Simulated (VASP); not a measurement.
# TlIn (R-3m) in VASP: notebook, part 3 of 4

VASP 6.6.1. The steps go on from the part before.

**5. Single point, PBEsol**

This run uses another cell than the first one, of 26.36 Å³/atom.

INCAR reads:

```
SYSTEM = TlIn
PREC     = Accurate       ! precision mode
ENCUT    = 520            ! plane-wave cutoff, eV
EDIFF    = 1E-6           ! SCF threshold, eV
ISMEAR   = 0              ! smearing method
SIGMA    = 0.1            ! smearing width, eV
LREAL    = .FALSE.        ! projectors in reciprocal space
LASPH    = .TRUE.         ! aspherical terms in the spheres
NELM     = 80             ! most SCF steps
ALGO     = Fast           ! electronic algorithm
ISIF     = 2              ! what is computed and relaxed
LWAVE    = .FALSE.        ! write WAVECAR
LCHARG   = .TRUE.         ! write CHGCAR
GGA      = PS             ! functional
LELF     = .TRUE.         ! ELF
LVHAR    = .TRUE.       
NBANDS   = 20             ! bands
```

KPOINTS reads:

```
regular mesh
0
G
  15 15 15
  0 0 0
```

POSCAR reads:

```
TlIn
1.0
    1.6678903571      0.9629569466      5.4699661111
   -1.6678903571      0.9629569466      5.4699661111
    0.0000000000     -1.9259138933      5.4699661111
Tl In
1 1
Direct
    0.5000000000      0.5000000000      0.5000000000
    0.0000000000      0.0000000000      0.0000000000
```

Potentials or basis: VASP PAW PBE potentials, release 64 (Tl_d, In_d).

On the command line:

```bash
$ cat potpaw_PBE.64/Tl_d/POTCAR potpaw_PBE.64/In_d/POTCAR > POTCAR
$ mpirun -np 1 vasp_std > vasp.out
```

OUTCAR:

```text
SYSTEM = TlIn
   PREC = Accurate
   ENCUT = 520
   EDIFF = 1E-6
   ISMEAR = 0
   LREAL = .FALSE.
   LASPH = .TRUE.
   NELM = 80
   ISIF = 2
   GGA = PS

 ion  position               nearest neighbor table
   1  0.500  0.500  0.500-   2 3.35   2 3.35   2 3.35   2 3.35   2 3.35   2 3.35
   2  0.000  0.000  0.000-   1 3.35   1 3.35   1 3.35   1 3.35   1 3.35   1 3.35

  LATTYP: Found a trigonal (rhomboedric) cell.
 ALAT       =     5.7991097231
 COS(alpha) =     0.8345593075

  Lattice vectors:

 A1 = (   1.6678903571,   0.9629569466,   5.4699661111)
 A2 = (  -1.6678903571,   0.9629569466,   5.4699661111)
 A3 = (   0.0000000000,  -1.9259138933,   5.4699661111)

Analysis of symmetry for initial positions (statically):
=====================================================================
 Subroutine PRICEL returns:
 Original cell was already a primitive cell.

 Routine SETGRP: Setting up the symmetry group for a
 trigonal (rhombohedral) supercell.

 Subroutine GETGRP returns: Found 12 space group operations
 (whereof 12 operations were pure point group operations)
 out of a pool of 12 trial point group operations.

The static configuration has the point symmetry D_3d.

Analysis of symmetry for dynamics (positions and initial velocities):
=====================================================================
 Subroutine PRICEL returns:
 Original cell was already a primitive cell.

 Routine SETGRP: Setting up the symmetry group for a
 trigonal (rhombohedral) supercell.

 Subroutine GETGRP returns: Found 12 space group operations
 (whereof 12 operations were pure point group operations)
 out of a pool of 12 trial point group operations.

The dynamic configuration has the point symmetry D_3d.

 Subroutine INISYM returns: Found 12 space group operations
 (whereof 12 operations are pure point group operations),
 and found     1 'primitive' translations

----------------------------------------------------------------------------------------

                                     Primitive cell

  volume of cell :      52.7121

  direct lattice vectors                    reciprocal lattice vectors
     1.667890357  0.962956947  5.469966111     0.299779897  0.173078004  0.060938830
    -1.667890357  0.962956947  5.469966111    -0.299779897  0.173078004  0.060938830
     0.000000000 -1.925913893  5.469966111     0.000000000 -0.346156009  0.060938830

  length of vectors
     5.799109723  5.799109723  5.799109723     0.351479051  0.351479051  0.351479051

  position of ions in fractional coordinates (direct lattice)
     0.500000000  0.500000000  0.500000000
     0.000000000  0.000000000  0.000000000

  ion indices of the primitive-cell ions
   primitive index   ion index
                 1           1
                 2           2

----------------------------------------------------------------------------------------

 KPOINTS: regular mesh

Automatic generation of k-mesh.
 Grid dimensions read from file:
 generate k-points for:   15   15   15

 Generating k-lattice:

  Cartesian coordinates                     Fractional coordinates (reciprocal lattice)
     0.019985326  0.011538534  0.004062589     0.066666667 -0.000000000  0.000000000
    -0.019985326  0.011538534  0.004062589    -0.000000000  0.066666667  0.000000000
     0.000000000 -0.023077067  0.004062589     0.000000000  0.000000000  0.066666667

  Length of vectors
     0.023431937  0.023431937  0.023431937

  Shift w.r.t. Gamma in fractional coordinates (k-lattice)
     0.000000000  0.000000000  0.000000000

 Subroutine IBZKPT returns following result:
 ===========================================

 Found    344 irreducible k-points:

 Following reciprocal coordinates:
            Coordinates               Weight
  0.000000  0.000000  0.000000      1.000000
  0.066667  0.000000 -0.000000      6.000000
  0.133333  0.000000  0.000000      6.000000
  0.200000  0.000000  0.000000      6.000000
  0.266667  0.000000  0.000000      6.000000
  0.333333 -0.000000  0.000000      6.000000
[... 16 lines left out ...]
  0.133333  0.133333  0.000000      6.000000
  0.200000  0.133333 -0.000000     12.000000
 [... further k-points ...]
   k-points           NKPTS =    344   k-points in BZ     NKDIM =    344   number of bands    NBANDS=     20
   number of dos      NEDOS =    301   number of ions     NIONS =      2
   total plane-waves  NPLWV = 110592
   dimension x,y,z NGX =    48 NGY =   48 NGZ =   48
   dimension x,y,z NGXF=    96 NGYF=   96 NGZF=   96
   ions per type =               1   1
   NGX,Y,Z   is equivalent  to a cutoff of  13.76, 13.76, 13.76 a.u.
   NGXF,Y,Z  is equivalent  to a cutoff of  27.52, 27.52, 27.52 a.u.
 SYSTEM =  TlIn
   PREC   = accura    normal or accurate (medium, high low for compatibility)
   ISTART =      0    job   : 0-new  1-cont  2-samecut
   ICHARG =      2    charge: 1-file 2-atom 10-const
   ISPIN  =      1    spin polarized calculation?
   LNONCOLLINEAR =      F non collinear calculations
   LSORBIT =      F    spin-orbit coupling
   LASPH  =      T    aspherical Exc in radial PAW
   ENCUT  =  520.0 eV  38.22 Ry    6.18 a.u.  10.78 10.78 10.78*2*pi/ulx,y,z
   NELM   =     80;   NELMIN=  2; NELMDL= -5     # of ELM steps
   EDIFF  = 0.1E-05   stopping-criterion for ELM
   LREAL  =      F    real-space projection
   EDIFFG = 0.1E-04   stopping-criterion for IOM
   NSW    =      0    number of steps for IOM
   IBRION =     -1    ionic relax: 0-MD 1-quasi-New 2-CG
   NFREE  =      0    steps in history (QN), initial steepest desc. (CG)
   ISIF   =      2    stress and relaxation
   ISYM   =      2    0-nonsym 1-usesym 2-fastsym
   POTIM  = 0.5000    time-step for ionic-motion
   TEBEG  =    0.0;   TEEND  =   0.0 temperature during run
   PSTRESS=    0.0 pullay stress
   NELECT =      26.0000    total number of electrons
   NUPDOWN=      -1.0000    fix difference up-down
   EMIN   =  10.00;   EMAX   =-10.00  energy-range for DOS
   EFERMI =   0.00;   METHOD = LEGACY
   ISMEAR =     0;   SIGMA  =   0.10  broadening in eV -4-tet -1-fermi 0-gaus
   EFERMI_NEDOS =   21; number of points for ismear=-14 and -15
   IALGO  =     68    algorithm
   IMIX   =      4    mixing-type and parameters
     AMIX     =   0.40;   BMIX     =  1.00
     AMIX_MAG =   1.60;   BMIX_MAG =  1.00
  volume/ion in A,a.u.               =      26.36       177.86
  Fermi-wavevector in a.u.,A,eV,Ry     =   1.293488  2.444339 22.764073  1.673112
  Thomas-Fermi vector in A             =   2.425131
   LORBIT       =      0    0 simple, 1 ext, 2 COOP (PROOUT), +10 PAW based schemes
   GGA     = PS    functional components
   LHFCALC =     F    Hartree Fock is set to
   AEXX    =    0.0000 exact exchange contribution
   IVDW    =     0    specifies the selected vdW correction
   LEPSILON=     F    determine dielectric tensor
   LRPA    =     F    only Hartree local field effects (RPA)
 non-spin polarized calculation
 RMM-DIIS sequential band-by-band and
 Gauss-broadening in eV      SIGMA  =   0.10
  energy-cutoff  :      520.00
  volume of cell :       52.71
 maximum number of plane-waves:      1443
 NGX is ok and might be reduce to    48
   NGX = 21   NGY = 21   NGZ = 21

 number of electron      26.0000000 magnetization

 Free energy of the ion-electron system (eV)
  ---------------------------------------------------
  ext. energy  EPLUGINS =         0.00000000
  ---------------------------------------------------
  free energy    TOTEN  =        -5.58171186 eV

  energy without entropy =       -5.57855605  energy(sigma->0) =       -5.58013395

 E-fermi :   7.2539     XC(G=0): -10.5761

 val. band max:        7.2525282653   @ k =  -0.2667   0.2667   0.0000
 cond. band min:       7.2561881065   @ k =   0.4667   0.4667   0.1333
 fundamental gap:      0.0036598412
 Fermi energy:         7.2538511040

 k-point     1 :       0.0000    0.0000    0.0000
  band No.  band energies     occupation
      1      -7.3285      2.00000
      2      -7.2402      2.00000
      3      -7.2402      2.00000
      4      -7.0844      2.00000
      5      -7.0844      2.00000
      6      -4.5132      2.00000
[... 12 lines left out ...]
     19      18.0941      0.00000
     20      18.5674      0.00000
[... 507 lines left out ...]
 k-point    24 :       0.2000    0.1333   -0.0000
  band No.  band energies     occupation
      1      -7.2893      2.00000
      2      -7.2481      2.00000
      3      -7.1566      2.00000
      4      -7.1349      2.00000
      5      -7.0961      2.00000
      6      -4.4145      2.00000
[... 12 lines left out ...]
     19      17.6463      0.00000
     20      18.9228      0.00000

 [... further k-points ...]

------------------------ aborting loop because EDIFF is reached ----------------------------------------

  FORCE on cell =-STRESS in cart. coord.  units (eV):
  Direction    XX          YY          ZZ          XY          YZ          ZX
  --------------------------------------------------------------------------------------
  -------------------------------------------------------------------------------------
  Total        0.3300229      0.3300229      0.3275835      0.0000000     -0.0000000      0.0000000
  in kB       10.0310027     10.0310027      9.9568585      0.0000000     -0.0000000      0.0000000
  external PRESSURE =      10.0062880 kB  Pullay stress =       0.0000000 kB

 VOLUME and BASIS-vectors are now :
 -----------------------------------------------------------------------------
  energy-cutoff  :      520.00
  volume of cell :       52.71
      direct lattice vectors                 reciprocal lattice vectors
     1.667890357  0.962956947  5.469966111     0.299779897  0.173078004  0.060938830
    -1.667890357  0.962956947  5.469966111    -0.299779897  0.173078004  0.060938830
     0.000000000 -1.925913893  5.469966111     0.000000000 -0.346156009  0.060938830

 POSITION                                       TOTAL-FORCE (eV/Angst)
 -----------------------------------------------------------------------------------
      0.00000     -0.00000      8.20495         0.000000      0.000000      0.000000
      0.00000      0.00000      0.00000         0.000000     -0.000000     -0.000000
 -----------------------------------------------------------------------------------
    total drift:                                0.000000      0.000000     -0.000000

  FREE ENERGIE OF THE ION-ELECTRON SYSTEM (eV)
  ---------------------------------------------------
  free  energy   TOTEN  =        -5.5817118635 eV

  energy  without entropy=       -5.5785560455  energy(sigma->0) =       -5.58013395
```

Run time: 20 min. Hardware: 1 thread of Oxide Virtual Turin-like, shared host; peak memory 0.56 GiB.

What came out:

```
Free energy            : -5.5817 eV
Pressure               : 1.0 GPa
Band gap on the k mesh : zero (bands 13 and 14 overlap by 5.32 eV)
```

Levels at points of the mesh, in eV from the Fermi level:
| k point | band 9 | band 10 | band 11 | band 12 | band 13 | band 14 | band 15 | band 16 | band 17 | band 18 |
| --- | --- | --- | --- | --- | --- | --- | --- | --- | --- | --- |
| (0.00, 0.00, 0.00) | -11.19 | -11.19 | -10.12 | -4.77 | -3.33 | 8.59 | 8.59 | 10.55 | 10.79 | 10.84 |

Caveat: the PAW data sets were made with another functional, which shifts forces and pressure a little; spin-orbit coupling is left out, which moves the levels of the heavy elements.

**6. Single point, PBEsol**

This run uses another cell than the first one, of 15.81 Å³/atom.

INCAR reads:

```
PREC = Accurate
ENCUT = 520
EDIFF = 1E-6
ISMEAR = 0
SIGMA = 0.1
LREAL = F
LASPH = T
NELM = 80
ALGO = Fast
ISIF = 2
LWAVE = F
LCHARG = F
GGA = PS
NBANDS = 20
```

KPOINTS reads:

```
regular mesh
0
Gamma
  18 18 18
```

POSCAR reads:

```
TlIn
1.0
    1.4113930200      0.8148681400      4.5811668157
   -1.4113930200      0.8148681400      4.5811668157
    0.0000000000     -1.6297362800      4.5811668157
Tl In
1 1
Direct
    0.5000000000      0.5000000000      0.5000000000
    0.0000000000      0.0000000000      0.0000000000
```

Potentials or basis: VASP PAW PBE potentials, release 64 (Tl_d, In_d).

On the command line:

```bash
$ cat potpaw_PBE.64/Tl_d/POTCAR potpaw_PBE.64/In_d/POTCAR > POTCAR
$ mpirun -np 1 vasp_std > vasp.out
```

It took 15 min on 1 thread of Oxide Virtual Turin-like, shared host; peak memory 0.48 GiB.

Results (log left out):

```
Free energy            : -1.9446 eV
Pressure               : 90.2 GPa
Band gap on the k mesh : zero (bands 13 and 14 overlap by 7.62 eV)
```

Levels at points of the mesh, in eV from the Fermi level:
| k point | band 11 | band 12 | band 13 | band 14 | band 15 | band 16 |
| --- | --- | --- | --- | --- | --- | --- |
| (0.00, 0.00, 0.00) | -12.54 | -6.74 | -4.81 | 9.94 | 10.82 | 11.62 |
| (0.50, 0.00, 0.00) | -6.70 | -6.62 | -1.15 | -1.12 | 4.28 | 4.97 |
| (0.50, 0.50, 0.00) | -6.79 | -5.15 | -4.86 | -1.35 | 4.43 | 4.57 |
| (0.50, 0.50, 0.50) | -12.68 | -12.48 | 4.34 | 4.98 | 10.77 | 12.02 |

Caveat: the cell stands under pressure; the PAW data sets were made with another functional, which shifts forces and pressure a little; spin-orbit coupling is left out, which moves the levels of the heavy elements.

[end of part 3 of 4]

The gap in the log of VASP goes by the Fermi energy; the results here count the filled bands.